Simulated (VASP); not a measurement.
# GaAs (F-43m) in VASP: single point with LDA

Aim: the single point of GaAs with LDA.

All numbers are computed with VASP 6.6.1; they aren't measurements. Logs are shortened: lines on timing, memory, paths and dates and some standing lists are left out, and cuts for length are marked.

**1. Starting point**

It takes space group F-43m (No. 216, cubic). The conventional cell has a = 5.654 Å, b = 5.654 Å, c = 5.654 Å, α = 90.00°, β = 90.00°, γ = 90.00°. Ga (site symmetry -43m) is surrounded by 4 As at 2.45 Å. Around As (site symmetry -43m) lie 4 Ga at 2.45 Å.

**2. Single point, LDA**

INCAR reads:

```
ALGO = Normal ; EDIFF = 1E-6
ENCUT = 520 ; ISIF = 2
ISMEAR = 0 ; LASPH = True
LCHARG = True ; LELF = True
LREAL = False ; LUSENCCL = False
LVHAR = True ; LWAVE = False
NBANDS = 16 ; NELM = 100
PREC = Accurate ; SIGMA = 0.01
```

KPOINTS reads:

```
k-points
0
Gamma
  3 3 3
```

POSCAR reads:

```
GaAs
1.0
    0.0000000000      2.8268500000      2.8268500000
    2.8268500000      0.0000000000      2.8268500000
    2.8268500000      2.8268500000      0.0000000000
Ga As
1 1
Direct
    0.0000000000      0.0000000000      0.0000000000
    0.7500000000      0.7500000000      0.7500000000
```

Potentials or basis: VASP PAW LDA potentials, release 64 (Ga_d, As).

On the command line:

```bash
cat potpaw_LDA.64/Ga_d/POTCAR potpaw_LDA.64/As/POTCAR > POTCAR
mpirun -np 1 vasp_std > vasp.out
```

OUTCAR:

```text
EDIFF = 1E-6
   ENCUT = 520
   ISIF = 2
   ISMEAR = 0
   LASPH = True
   LREAL = False
   NELM = 100
   PREC = Accurate

 ion  position               nearest neighbor table
   1  0.000  0.000  0.000-   2 2.45   2 2.45   2 2.45   2 2.45
   2  0.750  0.750  0.750-   1 2.45   1 2.45   1 2.45   1 2.45

  LATTYP: Found a face centered cubic cell.
 ALAT       =     5.6537000000

  Lattice vectors:

 A1 = (   0.0000000000,   2.8268500000,   2.8268500000)
 A2 = (   2.8268500000,   0.0000000000,   2.8268500000)
 A3 = (   2.8268500000,   2.8268500000,   0.0000000000)

Analysis of symmetry for initial positions (statically):
=====================================================================
 Subroutine PRICEL returns:
 Original cell was already a primitive cell.

 Routine SETGRP: Setting up the symmetry group for a
 face centered cubic supercell.

 Subroutine GETGRP returns: Found 24 space group operations
 (whereof 24 operations were pure point group operations)
 out of a pool of 48 trial point group operations.

The static configuration has the point symmetry T_d .

Analysis of symmetry for dynamics (positions and initial velocities):
=====================================================================
 Subroutine PRICEL returns:
 Original cell was already a primitive cell.

 Routine SETGRP: Setting up the symmetry group for a
 face centered cubic supercell.

 Subroutine GETGRP returns: Found 24 space group operations
 (whereof 24 operations were pure point group operations)
 out of a pool of 48 trial point group operations.

The dynamic configuration has the point symmetry T_d .

 Subroutine INISYM returns: Found 24 space group operations
 (whereof 24 operations are pure point group operations),
 and found     1 'primitive' translations

----------------------------------------------------------------------------------------

                                     Primitive cell

  volume of cell :      45.1792

  direct lattice vectors                    reciprocal lattice vectors
     0.000000000  2.826850000  2.826850000    -0.176875321  0.176875321  0.176875321
     2.826850000  0.000000000  2.826850000     0.176875321 -0.176875321  0.176875321
     2.826850000  2.826850000  0.000000000     0.176875321  0.176875321 -0.176875321

  length of vectors
     3.997769609  3.997769609  3.997769609     0.306357042  0.306357042  0.306357042
[... 59 lines left out ...]
   NELM   =    100;   NELMIN=  2; NELMDL= -5     # of ELM steps
   EDIFF  = 0.1E-05   stopping-criterion for ELM
   LREAL  =      F    real-space projection
   EDIFFG = 0.1E-04   stopping-criterion for IOM
   NSW    =      0    number of steps for IOM
   IBRION =     -1    ionic relax: 0-MD 1-quasi-New 2-CG
   NFREE  =      0    steps in history (QN), initial steepest desc. (CG)
   ISIF   =      2    stress and relaxation
   ISYM   =      2    0-nonsym 1-usesym 2-fastsym
   POTIM  = 0.5000    time-step for ionic-motion
   TEBEG  =    0.0;   TEEND  =   0.0 temperature during run
   PSTRESS=    0.0 pullay stress
   NELECT =      18.0000    total number of electrons
   NUPDOWN=      -1.0000    fix difference up-down
   EMIN   =  10.00;   EMAX   =-10.00  energy-range for DOS
   EFERMI =   0.00;   METHOD = LEGACY
   ISMEAR =     0;   SIGMA  =   0.01  broadening in eV -4-tet -1-fermi 0-gaus
   EFERMI_NEDOS =   21; number of points for ismear=-14 and -15
   IALGO  =     38    algorithm
   IMIX   =      4    mixing-type and parameters
     AMIX     =   0.40;   BMIX     =  1.00
     AMIX_MAG =   1.60;   BMIX_MAG =  1.00
  volume/ion in A,a.u.               =      22.59       152.44
  Fermi-wavevector in a.u.,A,eV,Ry     =   1.204628  2.276417 19.743799  1.451128
  Thomas-Fermi vector in A             =   2.340347
   LORBIT       =      0    0 simple, 1 ext, 2 COOP (PROOUT), +10 PAW based schemes
   GGA     = CA    functional components
   LHFCALC =     F    Hartree Fock is set to
   AEXX    =    0.0000 exact exchange contribution
   IVDW    =     0    specifies the selected vdW correction
   LEPSILON=     F    determine dielectric tensor
   LRPA    =     F    only Hartree local field effects (RPA)
 non-spin polarized calculation
 Gauss-broadening in eV      SIGMA  =   0.01
  energy-cutoff  :      520.00
  volume of cell :       45.18
 maximum number of plane-waves:      1243
 NGX is ok and might be reduce to    30
   NGX = 15   NGY = 15   NGZ = 15

 number of electron      17.9999995 magnetization

 Free energy of the ion-electron system (eV)
  ---------------------------------------------------
  ext. energy  EPLUGINS =         0.00000000
  ---------------------------------------------------
  free energy    TOTEN  =        -9.02162255 eV

  energy without entropy =       -9.02162255  energy(sigma->0) =       -9.02162255

 E-fermi :   4.0280     XC(G=0):  -9.8727

 val. band max:        3.9318323660   @ k =   0.0000   0.0000   0.0000
 cond. band min:       4.2170700639   @ k =   0.0000   0.0000   0.0000
 fundamental gap:      0.2852376980
 Fermi energy:         4.0280108326

 k-point     1 :       0.0000    0.0000    0.0000
  band No.  band energies     occupation
      1     -11.1443      2.00000
      2     -11.1443      2.00000
      3     -11.1443      2.00000
      4     -11.0702      2.00000
      5     -11.0702      2.00000
      6      -8.8480      2.00000
[... 53 lines left out ...]
      3     -11.1081      2.00000
      4     -11.0781      2.00000
      5     -11.0670      2.00000
      6      -6.5031      2.00000
[... 8 lines left out ...]
     15      13.4834      0.00000
     16      17.9467      0.00000

------------------------ aborting loop because EDIFF is reached ----------------------------------------

  FORCE on cell =-STRESS in cart. coord.  units (eV):
  Direction    XX          YY          ZZ          XY          YZ          ZX
  --------------------------------------------------------------------------------------
  -------------------------------------------------------------------------------------
  Total       -0.1368002     -0.1368002     -0.1368002     -0.0000000      0.0000000     -0.0000000
  in kB       -4.8513103     -4.8513103     -4.8513103     -0.0000000      0.0000000     -0.0000000
  external PRESSURE =      -4.8513103 kB  Pullay stress =       0.0000000 kB

 VOLUME and BASIS-vectors are now :
 -----------------------------------------------------------------------------
  energy-cutoff  :      520.00
  volume of cell :       45.18
      direct lattice vectors                 reciprocal lattice vectors
     0.000000000  2.826850000  2.826850000    -0.176875321  0.176875321  0.176875321
     2.826850000  0.000000000  2.826850000     0.176875321 -0.176875321  0.176875321
     2.826850000  2.826850000  0.000000000     0.176875321  0.176875321 -0.176875321

 POSITION                                       TOTAL-FORCE (eV/Angst)
 -----------------------------------------------------------------------------------
      0.00000      0.00000      0.00000        -0.000000     -0.000000     -0.000000
      4.24027      4.24027      4.24027         0.000000      0.000000      0.000000
 -----------------------------------------------------------------------------------
    total drift:                                0.000000      0.000000      0.000000

  FREE ENERGIE OF THE ION-ELECTRON SYSTEM (eV)
  ---------------------------------------------------
  free  energy   TOTEN  =        -9.0216225488 eV

  energy  without entropy=       -9.0216225488  energy(sigma->0) =       -9.02162255
```

Wall time 8.5 s (1 × NVIDIA H100 80GB with 1 thread of Intel Xeon Platinum 8481C at 2.70GHz (Sapphire Rapids), shared host); peak memory 1.1 GiB.

What came out:

```yaml
Free_energy: -9.0216 eV
Pressure: -0.5 GPa
Band_gap_on_the_k_mesh: 0.29 eV, direct
```

Caveat: the k mesh is coarse (spacing up to 0.64 Å⁻¹), so the values aren't converged. As with any semilocal functional, this LDA gap is likely too small.
